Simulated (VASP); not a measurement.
# A single sheet of Te2W in VASP

How does a single sheet of Te2W behave as a surface?

Main program and level: VASP 6.6.1; LDA, no spin polarisation; plane waves and PAW (Te, W).

## 1. The starting structure

The cell holds 3 atoms: 2 Te and 1 W. Its edges and angles: a = 3.562 Å, b = 3.562 Å, c = 18.591 Å, α = 90.0°, β = 90.0°, γ = 120.0°. It derives from Te2W. 1 sheet cut from a layered arrangement of the crystal. Vacuum lies along c.

As a file:

```cif
data_structure
_symmetry_space_group_name_H-M 'P 1'
_symmetry_Int_Tables_number 1
_cell_length_a 3.5619
_cell_length_b 3.5619
_cell_length_c 18.5911
_cell_angle_alpha 90.000
_cell_angle_beta 90.000
_cell_angle_gamma 120.000
_cell_volume 204.27
loop_
_atom_site_label
_atom_site_type_symbol
_atom_site_fract_x
_atom_site_fract_y
_atom_site_fract_z
_atom_site_occupancy
Te1 Te 0.33333 0.66667 0.59658 1
Te2 Te 0.33333 0.66667 0.40342 1
W3 W 0.00000 0.00000 0.50005 1
```

## 2. Surface relaxation

All atoms relax at the fixed cell.

Contents of INCAR:

```
SYSTEM = Te2W
PREC = Normal
ENCUT = 300
EDIFF = 1E-05
NELM = 120
ISMEAR = 0
SIGMA = 0.05
LREAL = .FALSE.
ALGO = Fast
GGA = CA
NBANDS = 15
LASPH = .TRUE.
LORBIT = 11
LWAVE = .FALSE.
LCHARG = .FALSE.
KPAR = 2
IBRION = 2
NSW = 40
ISIF = 2
EDIFFG = -0.03
POTIM = 0.4
MAXMIX = 40
IDIPOL = 3
LDIPOL = .TRUE.
DIPOL = 0.5 0.5 0.5
```

Contents of POSCAR:

```
Te2W
1.0
    3.5618964630      0.0000000000      0.0000000000
   -1.7809482310      3.0846928220      0.0000000000
    0.0000000000      0.0000000000     18.5910695801
Te W
2 1
Direct
    0.3333333330      0.6666666670      0.5965805000
    0.3333333330      0.6666666670      0.4034195000
    0.0000000000      0.0000000000      0.5000486850
```

Contents of KPOINTS:

```
Automatic mesh
0
Gamma
9 9 1
0 0 0
```

The projector-augmented-wave data sets are Te and W (LDA family, release 64).

Started as:

```console
> mpirun -np 2 vasp_std
```

The log of the run:

```text
[banner, memory and clock lines left out]
running    2 mpi-ranks, on    1 nodes
 distrk:  each k-point on    1 cores,    2 groups
 distr:  one band on    1 cores,    1 groups

 POSCAR found type information on POSCAR TeW
 POSCAR found :  2 types and       3 ions
 LDA part: xc-table for (Slater(with rela. corr.)+CA(PZ))
 , standard interpolation
 POSCAR, INCAR and KPOINTS ok, starting setup
 FFT: planning ... GRIDC
 FFT: planning ... GRID_SOFT
 FFT: planning ... GRID
 WAVECAR not read
 entering main loop
       N       E                     dE             d eps       ncg     rms          rms(c)
DAV:   1     0.850407481444E+02    0.85041E+02   -0.44331E+03   360   0.572E+02
DAV:   2    -0.133683412006E+02   -0.98409E+02   -0.93258E+02   565   0.130E+02
DAV:   3    -0.224294559717E+02   -0.90611E+01   -0.89296E+01   500   0.467E+01
DAV:   4    -0.226690137885E+02   -0.23956E+00   -0.23917E+00   491   0.958E+00
DAV:   5    -0.226768163963E+02   -0.78026E-02   -0.78022E-02   566   0.153E+00    0.201E+01
RMM:   6    -0.220833261687E+02    0.59349E+00   -0.13997E+00   360   0.579E+00    0.875E+00
RMM:   7    -0.219238471739E+02    0.15948E+00   -0.59256E-01   360   0.378E+00    0.400E+00
RMM:   8    -0.218727276963E+02    0.51119E-01   -0.24455E-01   360   0.265E+00    0.445E-01
RMM:   9    -0.218715917629E+02    0.11359E-02   -0.27529E-02   367   0.123E+00    0.533E-01
RMM:  10    -0.218723070397E+02   -0.71528E-03   -0.70864E-03   390   0.413E-01    0.569E-01
RMM:  11    -0.218733452707E+02   -0.10382E-02   -0.34290E-03   362   0.275E-01    0.539E-01
RMM:  12    -0.218728514003E+02    0.49387E-03   -0.86067E-04   360   0.173E-01    0.477E-01
RMM:  13    -0.218726838997E+02    0.16750E-03   -0.51636E-04   360   0.120E-01    0.331E-01
RMM:  14    -0.218727505664E+02   -0.66667E-04   -0.81531E-04   363   0.141E-01    0.148E-02
RMM:  15    -0.218728335885E+02   -0.83022E-04   -0.14630E-04   338   0.672E-02    0.212E-02
RMM:  16    -0.218728888476E+02   -0.55259E-04   -0.28833E-05   285   0.269E-02    0.478E-02
RMM:  17    -0.218729068959E+02   -0.18048E-04   -0.10355E-05   255   0.156E-02    0.458E-02
RMM:  18    -0.218729290153E+02   -0.22119E-04   -0.13282E-05   252   0.175E-02    0.857E-03
RMM:  19    -0.218729410605E+02   -0.12045E-04   -0.78131E-06   247   0.120E-02    0.429E-03
RMM:  20    -0.218729508241E+02   -0.97637E-05   -0.84859E-07   193   0.571E-03
   1 F= -.21872951E+02 E0= -.21872951E+02  d E =-.218730E+02
 curvature:   0.00 expect dE= 0.000E+00 dE for cont linesearch  0.000E+00
 trial: gam= 0.00000 g(F)=  0.159E-01 g(S)=  0.000E+00 ort = 0.000E+00 (trialstep = 0.100E+01)
 search vector abs. value=  0.159E-01
 bond charge predicted
       N       E                     dE             d eps       ncg     rms          rms(c)
DAV:   1    -0.218838021008E+02   -0.10861E-01   -0.28240E-01   430   0.281E+00    0.389E-01
RMM:   2    -0.218850569205E+02   -0.12548E-02   -0.13474E-02   360   0.661E-01    0.315E-01
RMM:   3    -0.218840729762E+02    0.98394E-03   -0.18017E-03   361   0.296E-01    0.177E-01
RMM:   4    -0.218846284474E+02   -0.55547E-03   -0.46165E-04   376   0.134E-01    0.240E-01
RMM:   5    -0.218844312824E+02    0.19716E-03   -0.28757E-04   364   0.100E-01    0.104E-01
RMM:   6    -0.218843762682E+02    0.55014E-04   -0.17558E-04   352   0.658E-02    0.507E-02
RMM:   7    -0.218843849351E+02   -0.86669E-05   -0.16493E-05   262   0.278E-02
   2 F= -.21884385E+02 E0= -.21884385E+02  d E =-.114341E-01
 trial-energy change:   -0.011434  1 .order   -0.011441   -0.015906   -0.006977
 step:   1.7813(harm=  1.7813)  dis= 0.03187  next Energy=   -21.887118 (dE=-0.142E-01)
 bond charge predicted
       N       E                     dE             d eps       ncg     rms          rms(c)
DAV:   1    -0.218866365645E+02   -0.22603E-02   -0.17276E-01   395   0.220E+00    0.262E-01
RMM:   2    -0.218867338798E+02   -0.97315E-04   -0.64541E-03   360   0.495E-01    0.104E-01
RMM:   3    -0.218868398745E+02   -0.10599E-03   -0.83053E-04   364   0.191E-01    0.118E-01
RMM:   4    -0.218868373488E+02    0.25257E-05   -0.22721E-04   385   0.986E-02    0.739E-02
RMM:   5    -0.218868287662E+02    0.85826E-05   -0.55117E-05   334   0.471E-02
   3 F= -.21886829E+02 E0= -.21886829E+02  d E =-.138779E-01
 curvature:  -0.89 expect dE=-0.580E-04 dE for cont linesearch -0.194E-04
 trial: gam= 0.00000 g(F)=  0.651E-04 g(S)=  0.000E+00 ort =-0.588E-03 (trialstep = 0.116E+01)
 search vector abs. value=  0.651E-04
 reached required accuracy - stopping structural energy minimisation
```

Elapsed: 15 s, on 2 MPI ranks of AMD EPYC 7R43, shared host; peak memory 0.23 GiB.

Lines that name or quote the potential files are left out of all logs, and their timing lines are given in words.

Parts of OUTCAR (step 2):

```text
ion  position               nearest neighbor table
   1  0.333  0.667  0.597-   3 2.73   3 2.73   3 2.73   2 3.59
   2  0.333  0.667  0.403-   3 2.73   3 2.73   3 2.73   1 3.59
   3  0.000  0.000  0.500-   1 2.73   1 2.73   1 2.73   2 2.73   2 2.73   2 2.73

  LATTYP: Found a hexagonal cell.
 ALAT       =     3.5618964630
 C/A-ratio  =     5.2194300910

 Subroutine GETGRP returns: Found  6 space group operations
 (whereof  6 operations were pure point group operations)

The static configuration has the point symmetry C_3v.

 Found     12 irreducible k-points:

   k-points           NKPTS =     12   k-points in BZ     NKDIM =     12   number of bands    NBANDS=     15

   dimension x,y,z NGX =    16 NGY =   16 NGZ =   80
   dimension x,y,z NGXF=    32 NGYF=   32 NGZF=  160

   ENCUT  =  300.0 eV  22.05 Ry    4.70 a.u.   5.03  5.03 26.26*2*pi/ulx,y,z

   NELECT =      18.0000    total number of electrons

 k-points in reciprocal lattice and weights: Automatic mesh
   0.00000000  0.00000000  0.00000000       0.012
   0.11111111  0.00000000  0.00000000       0.074
   0.22222222  0.00000000  0.00000000       0.074
   0.33333333  0.00000000  0.00000000       0.074
   0.44444444  0.00000000  0.00000000       0.074
   0.11111111  0.11111111  0.00000000       0.074
   0.22222222  0.11111111  0.00000000       0.148
   0.33333333  0.11111111  0.00000000       0.148
   0.44444444  0.11111111  0.00000000       0.074
   0.22222222  0.22222222  0.00000000       0.074
   0.33333333  0.22222222  0.00000000       0.148
   0.33333333  0.33333333  0.00000000       0.025

 dipolmoment           0.000000      0.000000     -0.000141 electrons x Angstroem

 average (electrostatic) potential at core
       1 -95.4876       2 -95.4860       3 -46.5154

 E-fermi :  -0.4498

 k-point     1 :       0.0000    0.0000    0.0000
  band No.  band energies     occupation
    ...
      5      -2.6355      2.00000
      6      -2.3892      2.00000
      7      -1.6641      2.00000
      8      -1.6641      2.00000
      9      -1.0123      2.00000
     10       2.4612      0.00000
     11       2.4612      0.00000
     12       2.7907      0.00000
     13       2.7908      0.00000
     14       3.5101      0.00000
    ...

 k-point     2 :       0.1111    0.0000    0.0000
  band No.  band energies     occupation
    ...
      5      -2.7633      2.00000
      6      -2.4895      2.00000
      7      -1.9075      2.00000
      8      -1.5261      2.00000
      9      -1.0596      2.00000
     10       1.9376      0.00000
     11       1.9448      0.00000
     12       2.4467      0.00000
     13       2.6732      0.00000
     14       3.8779      0.00000
    ...

 k-point     3 :       0.2222    0.0000    0.0000
  band No.  band energies     occupation
    ...
      5      -3.5144      2.00000
      6      -2.4197      2.00000
      7      -2.0969      2.00000
      8      -1.7402      2.00000
      9      -1.3628      2.00000
     10       1.1381      0.00000
     11       1.7343      0.00000
     12       1.7833      0.00000
     13       3.0652      0.00000
     14       4.3432      0.00000
    ...

  Total       -1.9936942     -1.9936942     -0.0115045     -0.0000000      0.0000000      0.0000000
  in kB      -15.6376514    -15.6376514     -0.0902358     -0.0000000      0.0000000      0.0000000
  external PRESSURE =     -10.4551796 kB  Pullay stress =       0.0000000 kB

  energy-cutoff  :      300.00
  volume of cell :      204.27
      direct lattice vectors                 reciprocal lattice vectors
     3.561896463  0.000000000  0.000000000     0.280749317  0.162090694  0.000000000
    -1.780948231  3.084692822  0.000000000     0.000000000  0.324181388  0.000000000
     0.000000000  0.000000000 18.591069580     0.000000000  0.000000000  0.053789267

 POSITION                                       TOTAL-FORCE (eV/Angst)
 -----------------------------------------------------------------------------------
     -0.00000      2.05646     11.06057         0.000000     -0.000000      0.001838
     -0.00000      2.05646      7.53187        -0.000000      0.000000     -0.029915
     -0.00000      0.00000      9.29507        -0.000000     -0.000000      0.028078
 -----------------------------------------------------------------------------------
    total drift:                                0.000003     -0.000002      0.000891

  FREE ENERGIE OF THE ION-ELECTRON SYSTEM (eV)
  ---------------------------------------------------
  free  energy   TOTEN  =       -21.8868287662 eV

  energy  without entropy=      -21.8868287662  energy(sigma->0) =      -21.88682877

 reached required accuracy - stopping structural energy minimisation

 vacuum level on the upper side and lower side of the slab         4.339         4.341

 total charge
# of ion       s       p       d       tot
------------------------------------------
    1        1.385   2.010   0.070   3.466
    2        1.385   2.011   0.071   3.467
    3        0.518   0.522   4.250   5.290
--------------------------------------------------
tot          3.289   4.543   4.391  12.223

[... 3 further parts left out ...]
```

This run has no spin polarisation, so a moment on W, if there is one, isn't seen. The gap is read on the k-mesh alone, so it is an upper bound where the band edges lie off the mesh. The data set W keeps the semicore shell frozen, which is cheaper and a little less accurate. The run keeps the 6 symmetry operations of its start, so it cannot find a distortion of lower symmetry.

Step by step:

```csv
step,energy less that of the first step (eV),largest force (eV/Å)
1,0.0000,0.4636
2,-0.0114,0.2024
3,-0.0139,0.0299
```

The atoms that moved most (Å):

```csv
atom,dx,dy,dz,length
Te2,0.000,0.000,0.032,0.032
Te1,0.000,0.000,-0.030,0.030
```

The relaxed structure:

```
Te W
1.0
     3.56190    0.00000    0.00000
    -1.78095    3.08469    0.00000
     0.00000    0.00000   18.59107
Te W
2 1
Direct
  0.33333 0.66667 0.59494
  0.33333 0.66667 0.40513
  0.00000 0.00000 0.49997
```

Numbers from this step:

```yaml
electronic_cycles: 32
electrons: 18
free_energy_toten: -21.89 eV
fermi_energy: -0.4498 eV
labelled_metallic_from_the_levels_on_this_mesh: no
dipole_moment: 0, 0, -1.41e-4 e·Å
gap_on_the_k_mesh: 0.9545 eV
least_direct_gap_on_the_k_mesh: 0.9545 eV
```

The run ended after 3 ionic steps, 0.014 eV below its first step, once the forces on the free atoms met EDIFFG = -0.03.

Only the dipole across the slab is computed (IDIPOL = 3); zeros along the plane are no results.

[end of part 1 of 2]

[Lines on the potential files, build, host, timing and source positions are cut from VASP's logs without a mark.]

[Logs are printed without paths, hosts, clocks, repeated set-up lines and the standing remarks that a program may print on its own settings, such as how far it seeks lower states.]

[Hosts, paths, dates, database ids (printed as entryN), source tags and the programs' standing remarks are cut or masked in the printed files.]

[In band tables of VASP the shares of atoms and orbitals are scaled to a sum of 1 inside the atoms' spheres.]

[Runs that stopped without an error message from VASP are left out.]
